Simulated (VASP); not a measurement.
# Ta18N18F (a cell with a defect) in VASP: notebook, part 2 of 2

VASP 6.6.1.

## Step 3: Relaxation of the atoms, PBEsol

INCAR reads:

```
  PREC = Accurate
  ENCUT = 520
  EDIFF = 1E-6
  ISMEAR = 1
  SIGMA = 0.1
  LREAL = Auto
  LASPH = T
  NELM = 60
  ALGO = Normal
  ISIF = 2
  LWAVE = F
  LCHARG = F
  GGA = PS
  IBRION = 2
  NSW = 90
  EDIFFG = -0.02
  LUSENCCL = F
```

KPOINTS reads:

```
regular mesh
0
Gamma
  2 2 3
```

POSCAR reads:

```
Ta18N18F
1.0
    7.7675072900      4.4845723700      0.0000000000
   -7.7675072400      4.4845724600      0.0000000000
    0.0000000000      0.0000000000      5.7917586500
Ta N F
18 18 1
Direct
    0.0000000000      0.0000000000      0.0000000000
    0.3319493100      0.6661279700     -0.0008221100
    0.6688331500      0.3345805000     -0.0005791100
    0.0000000000      0.6666666700      0.2500000000
    0.3333333300      0.3333333300      0.2500000000
    0.6673901400     -0.0005773800      0.2500033100
    0.0005348300      0.3328522700      0.2500103800
    0.3333333300      0.0000000000      0.2500000000
    0.6666666700      0.6666666700      0.2500000000
    0.0000000000      0.0000000000      0.5000000000
    0.3319711100      0.6661276600      0.5007771900
    0.6688145300      0.3345377000      0.5005713700
   -0.0002421000      0.6655162400      0.7500102000
    0.3336246300      0.3330463400      0.7500076800
    0.6654889500     -0.0003627200      0.7500124100
   -0.0002550200      0.3345375700      0.7500126800
    0.3336341000      0.0008784500      0.7500174800
    0.6654848800      0.6661334700      0.7500085800
    0.1311380500      0.8688619500      0.0000000000
    0.4650917000      0.5369600200     -0.0020430900
    0.7981760600      0.2012131600     -0.0001511700
    0.0697655600      0.5350356800      0.0011915500
    0.4086952200      0.2044967500      0.0023299300
    0.7377239100      0.8688619500      0.0000000000
    0.1311380500      0.2622760900      0.0000000000
    0.4651026700      0.9284382600     -0.0020265800
    0.7981894300      0.5972823500     -0.0001447900
    0.1311380500      0.8688619500      0.5000000000
    0.4651042600      0.5369492100      0.5020269700
    0.7981850200      0.2011973300      0.5001780200
    0.0697715400      0.5350293100      0.4987713200
    0.4086777500      0.2044843000      0.4977256000
    0.7377239100      0.8688619500      0.5000000000
    0.1311380500      0.2622760900      0.5000000000
    0.4651090700      0.9284444500      0.5020365900
    0.7981811100      0.5972543700      0.5001948900
   -0.0850140000     -0.1700280000      0.2500000000
```

Potentials or basis: VASP PAW PBE potentials, release 64 (Ta_pv, N, F).

The run is started by

```sh
> cat potpaw_PBE.64/Ta_pv/POTCAR potpaw_PBE.64/N/POTCAR potpaw_PBE.64/F/POTCAR > POTCAR
> mpirun -np 1 vasp_std > vasp.out
```

OUTCAR:

```text
PREC = Accurate
   ENCUT = 520
   EDIFF = 1E-6
   ISMEAR = 1
   LREAL = Auto
   LASPH = T
   NELM = 60
   ISIF = 2
   GGA = PS
   IBRION = 2
   NSW = 90
   EDIFFG = -0.02

 ion  position               nearest neighbor table
   1  0.000  0.000  0.000-  37 1.96  24 2.04  25 2.04  19 2.04  10 2.90  10 2.90   6 3.31   7 3.32
                            17 3.32   8 3.32   4 3.32   9 3.32   5 3.32  14 3.32  18 3.33  15 3.33
   2  0.332  0.666  0.999-  22 2.04  20 2.04  26 2.04  11 2.89  11 2.91  13 3.31  16 3.31   4 3.31
                             7 3.32  15 3.32  18 3.32   8 3.32  17 3.32  14 3.32   5 3.33   6 3.33
   3  0.669  0.335  0.999-  23 2.02  27 2.04  21 2.04  12 2.89  12 2.90  13 3.30  16 3.30   4 3.31
                             7 3.32  18 3.32  15 3.32   9 3.32  14 3.33  17 3.33   6 3.33   5 3.34
   4  0.000  0.667  0.250-  37 1.96  31 2.14  22 2.14  19 2.15  28 2.15  27 2.15  36 2.15  13 2.90
                            13 2.90   9 2.99   8 2.99   7 3.00   3 3.31  12 3.31   2 3.31  11 3.32
   5  0.333  0.333  0.250-  23 2.15  32 2.15  25 2.15  34 2.15  29 2.17  20 2.17  14 2.90  14 2.90
                             7 2.98   8 2.99   9 2.99  10 3.32   1 3.32  11 3.33   2 3.33   3 3.34
   6  0.667  0.999  0.250-  33 2.15  24 2.15  21 2.15  30 2.15  35 2.16  26 2.16  15 2.90  15 2.90
                             9 2.98   7 2.99   8 3.00  10 3.31   1 3.31  12 3.33  11 3.33   3 3.33
   7  0.001  0.333  0.250-  34 2.15  25 2.15  31 2.15  22 2.15  30 2.16  21 2.16  16 2.90  16 2.90
                             5 2.98   6 2.99   4 3.00  10 3.32   1 3.32  11 3.32   2 3.32  12 3.32
   8  0.333  0.000  0.250-  19 2.15  28 2.15  23 2.15  32 2.15  26 2.17  35 2.17  17 2.90  17 2.90
                             5 2.99   4 2.99   6 3.00  10 3.32   1 3.32  11 3.32   2 3.32  12 3.34
   9  0.667  0.667  0.250-  37 1.96  27 2.15  36 2.15  24 2.15  33 2.15  29 2.16  20 2.16  18 2.90
[... 22 lines left out ...]
  22  0.070  0.535  0.001-   2 2.04   4 2.14  13 2.15  16 2.15   7 2.15
  23  0.409  0.204  0.002-   3 2.02   5 2.15   8 2.15  17 2.17  14 2.17
  24  0.738  0.869  0.000-   1 2.04   6 2.15   9 2.15  18 2.16  15 2.16
[... 10 lines left out ...]
  35  0.465  0.928  0.502-  11 2.04  15 2.13  17 2.15   6 2.16   8 2.17
  36  0.798  0.597  0.500-  12 2.04   9 2.15  18 2.15  13 2.15   4 2.15
  37  0.915  0.830  0.250-   1 1.96  10 1.96   4 1.96   9 1.96

  LATTYP: Found a hexagonal cell.
 ALAT       =     8.9691448222
 C/A-ratio  =     0.6457425724

  Lattice vectors:

 A1 = (   7.7675072900,   4.4845723700,   0.0000000000)
 A2 = (  -7.7675072400,   4.4845724600,   0.0000000000)
 A3 = (   0.0000000000,   0.0000000000,   5.7917586500)
[... 233 lines left out ...]

  FORCE on cell =-STRESS in cart. coord.  units (eV):
  Direction    XX          YY          ZZ          XY          YZ          ZX
  --------------------------------------------------------------------------------------
  -------------------------------------------------------------------------------------
  Total       20.5026803     23.5394396     15.3453178     -1.8527574      0.0009211     -0.0012586
  in kB       81.4100574     93.4681273     60.9317020     -7.3567495      0.0036575     -0.0049974
  external PRESSURE =      78.6032956 kB  Pullay stress =       0.0000000 kB
[... 194 lines left out ...]
  FREE ENERGIE OF THE ION-ELECTRON SYSTEM (eV)
  ---------------------------------------------------
  free  energy   TOTEN  =      -431.1142677357 eV

  energy  without entropy=     -431.1010768582  energy(sigma->0) =     -431.10987078

[... ionic steps 4 to 11 ...]

--------------------------------------- Ionic step       12  -------------------------------------------

 number of electron     294.9999995 magnetization

------------------------ aborting loop because EDIFF is reached ----------------------------------------
[... 137 lines left out ...]
--------------------------------------- Ionic step       14  -------------------------------------------

 number of electron     294.9999995 magnetization

 Free energy of the ion-electron system (eV)
  ---------------------------------------------------
  ext. energy  EPLUGINS =         0.00000000
  ---------------------------------------------------
  free energy    TOTEN  =      -431.30262412 eV

  energy without entropy =     -431.29166335  energy(sigma->0) =     -431.29897053

 E-fermi :   8.5853     XC(G=0): -13.3126

 val. band max:        8.5686352911   @ k =   0.5000   0.5000   0.0000
 cond. band min:       8.5947978485   @ k =   0.5000   0.0000   0.3333
 fundamental gap:      0.0261625574
 Fermi energy:         8.5852992833

 k-point     1 :       0.0000    0.0000    0.0000
  band No.  band energies     occupation
      1     -28.1423      2.00000
      2     -28.1221      2.00000
      3     -28.0726      2.00000
      4     -28.0127      2.00000
      5     -27.9557      2.00000
      6     -27.9323      2.00000
[... 1285 lines left out ...]
    158       9.8057     -0.00000
    159       9.8593     -0.00000
 [bands above 159 left out]

------------------------ aborting loop because EDIFF is reached ----------------------------------------

  FORCE on cell =-STRESS in cart. coord.  units (eV):
  Direction    XX          YY          ZZ          XY          YZ          ZX
  --------------------------------------------------------------------------------------
  -------------------------------------------------------------------------------------
  Total       15.6309633     17.7848724     14.1159163     -1.8587377     -0.0000407     -0.0001138
  in kB       62.0659155     70.6184491     56.0501134     -7.3804955     -0.0001615     -0.0004519
  external PRESSURE =      62.9114927 kB  Pullay stress =       0.0000000 kB
[... 52 lines left out ...]
  FREE ENERGIE OF THE ION-ELECTRON SYSTEM (eV)
  ---------------------------------------------------
  free  energy   TOTEN  =      -431.3026241245 eV

  energy  without entropy=     -431.2916633489  energy(sigma->0) =     -431.29897053

 reached required accuracy - stopping structural energy minimisation
```

CONTCAR:

```text
Ta18N18F
    1.000000000000000
     7.7675072900000002    4.4845723700000004    0.0000000000000000
    -7.7675072399999996    4.4845724599999999    0.0000000000000000
     0.0000000000000000    0.0000000000000000    5.7917586500000002
  Ta              N               F
    18    18     1
Direct
     0.0067648926794711    0.0131467819986160    0.9834926101464522
     0.3339038670687577    0.6675157911432573    0.9992402812153571
     0.6655839086443670    0.3306595942700438    0.9994856191538806
     0.0034664028048739    0.6546881725604414    0.2500032353018044
     0.3318540992965692    0.3320553437909905    0.2500030905719756
     0.6672998061465230    0.9989293174717722    0.2500031218296331
[... 29 lines left out ...]
     0.7956136566848682    0.5908945926959975    0.4976612043934726
     0.9183643070394727    0.8363235837456166    0.2500036076424194

  0.00000000E+00  0.00000000E+00  0.00000000E+00
  0.00000000E+00  0.00000000E+00  0.00000000E+00
  0.00000000E+00  0.00000000E+00  0.00000000E+00
  0.00000000E+00  0.00000000E+00  0.00000000E+00
  0.00000000E+00  0.00000000E+00  0.00000000E+00
  0.00000000E+00  0.00000000E+00  0.00000000E+00
[... 29 lines left out ...]
  0.00000000E+00  0.00000000E+00  0.00000000E+00
  0.00000000E+00  0.00000000E+00  0.00000000E+00
```

It took 41 min on 1 × NVIDIA H100 80GB with 1 thread of AMD EPYC 7R13 (Zen 3), shared host; peak memory 1.8 GiB.

What came out:

- Free energy: -431.3026 eV
- Energy gained by relaxing: 40.8 meV/atom
- Ionic steps: 14
- Pressure after relaxing: 6.3 GPa
- Largest force after relaxing: 0.019 eV/Å
- Band gap on the k mesh: zero (an odd number of electrons rules out a gap without spin polarisation)

Forces in eV/Å, atoms in the order of the input:
```
Ta   0.007 -0.014  0.010
Ta   0.001  0.003 -0.004
Ta  -0.003 -0.001 -0.004
Ta  -0.019  0.000  0.000
Ta  -0.007  0.000  0.000
Ta  -0.002 -0.008  0.000
Ta   0.003  0.001  0.000
Ta   0.010 -0.004  0.000
Ta   0.009  0.012  0.000
Ta   0.007 -0.014 -0.010
Ta   0.001  0.003  0.004
Ta  -0.003 -0.001  0.004
Ta  -0.009  0.009  0.000
Ta   0.004 -0.013  0.000
Ta   0.005  0.005  0.000
Ta   0.009 -0.009  0.000
Ta  -0.002 -0.002  0.000
Ta   0.000  0.014  0.000
N    0.001  0.007  0.004
N    0.003 -0.006 -0.001
N   -0.002  0.003 -0.005
N    0.005 -0.001  0.001
N   -0.003 -0.002 -0.003
N   -0.005  0.003  0.002
N   -0.007  0.010  0.000
N   -0.001  0.001 -0.001
N    0.004 -0.004  0.004
N    0.001  0.007 -0.004
N    0.003 -0.006  0.001
N   -0.002  0.003  0.005
N    0.005 -0.001 -0.001
N   -0.003 -0.002  0.003
N   -0.005  0.003 -0.002
N   -0.007  0.010  0.000
N   -0.001  0.001  0.000
N    0.004 -0.004 -0.004
F   -0.002 -0.001  0.000
```

Stress tensor (GPa, compression positive):
```
 6.21 -0.74  0.00
-0.74  7.06  0.00
 0.00  0.00  5.61
```

Step by step:
```
step  energy change (eV)  largest force (eV/Å)  pressure (GPa)
   1              0.0000                5.8830            7.86
   2              0.6150                6.8309            8.85
   3             -1.3205                1.2097            6.64
   4             -1.4641                0.7310            6.38
   5             -1.4702                0.5348            6.40
   6             -1.4948                0.1644            6.33
   7             -1.4948                0.1624            6.33
   8             -1.5031                0.0785            6.32
   9             -1.5037                0.1479            6.32
  10             -1.5077                0.0643            6.31
  11             -1.5079                0.0803            6.30
  12             -1.5086                0.0469            6.29
  13             -1.5087                0.0343            6.29
  14             -1.5088                0.0194            6.29
```

Final structure:
```cif
data_structure
_symmetry_space_group_name_H-M 'P 1'
_symmetry_Int_Tables_number 1
_cell_length_a 8.9691
_cell_length_b 8.9691
_cell_length_c 5.7918
_cell_angle_alpha 90.000
_cell_angle_beta 90.000
_cell_angle_gamma 120.000
_cell_volume 403.50
loop_
_atom_site_label
_atom_site_type_symbol
_atom_site_fract_x
_atom_site_fract_y
_atom_site_fract_z
_atom_site_occupancy
Ta1 Ta 0.00676 0.01315 0.98349 1
Ta2 Ta 0.33390 0.66752 0.99924 1
Ta3 Ta 0.66558 0.33066 0.99949 1
Ta4 Ta 0.00347 0.65469 0.25000 1
Ta5 Ta 0.33185 0.33206 0.25000 1
Ta6 Ta 0.66730 0.99893 0.25000 1
Ta7 Ta 0.00066 0.33205 0.25000 1
Ta8 Ta 0.33203 0.99897 0.25000 1
Ta9 Ta 0.65161 0.65474 0.25000 1
Ta10 Ta 0.00677 0.01315 0.51651 1
Ta11 Ta 0.33390 0.66752 0.50077 1
Ta12 Ta 0.66558 0.33066 0.50052 1
Ta13 Ta 0.99909 0.66574 0.75000 1
Ta14 Ta 0.33402 0.33406 0.75000 1
Ta15 Ta 0.66544 0.99967 0.75000 1
Ta16 Ta 0.00044 0.33401 0.75000 1
Ta17 Ta 0.33462 0.99972 0.75000 1
Ta18 Ta 0.66696 0.66574 0.75000 1
N1 N 0.13368 0.87085 0.99421 1
N2 N 0.46308 0.53437 0.99791 1
N3 N 0.79889 0.20122 0.99987 1
N4 N 0.07158 0.53431 0.99787 1
N5 N 0.40286 0.20130 0.99985 1
N6 N 0.73752 0.87082 0.99424 1
N7 N 0.13534 0.27023 0.99951 1
N8 N 0.46506 0.92975 0.00131 1
N9 N 0.79561 0.59089 0.00235 1
N10 N 0.13369 0.87085 0.50580 1
N11 N 0.46308 0.53437 0.50209 1
N12 N 0.79889 0.20122 0.50013 1
N13 N 0.07158 0.53431 0.50214 1
N14 N 0.40286 0.20130 0.50016 1
N15 N 0.73752 0.87083 0.50577 1
N16 N 0.13534 0.27023 0.50050 1
N17 N 0.46506 0.92975 0.49870 1
N18 N 0.79561 0.59089 0.49766 1
F1 F 0.91836 0.83632 0.25000 1
```

Caveat: the k points lie up to 0.40 Å⁻¹ apart, too coarse for converged energies and pressures of a metal; the PAW data sets were made with another functional, which shifts forces and pressure a little; spin-orbit coupling is left out, which moves the levels of the heavy elements; an odd number of electrons without spin polarisation forces a metal; a magnetic or distorted state may lie lower.

The gap in the log of VASP goes by the Fermi energy; the results here count the filled bands.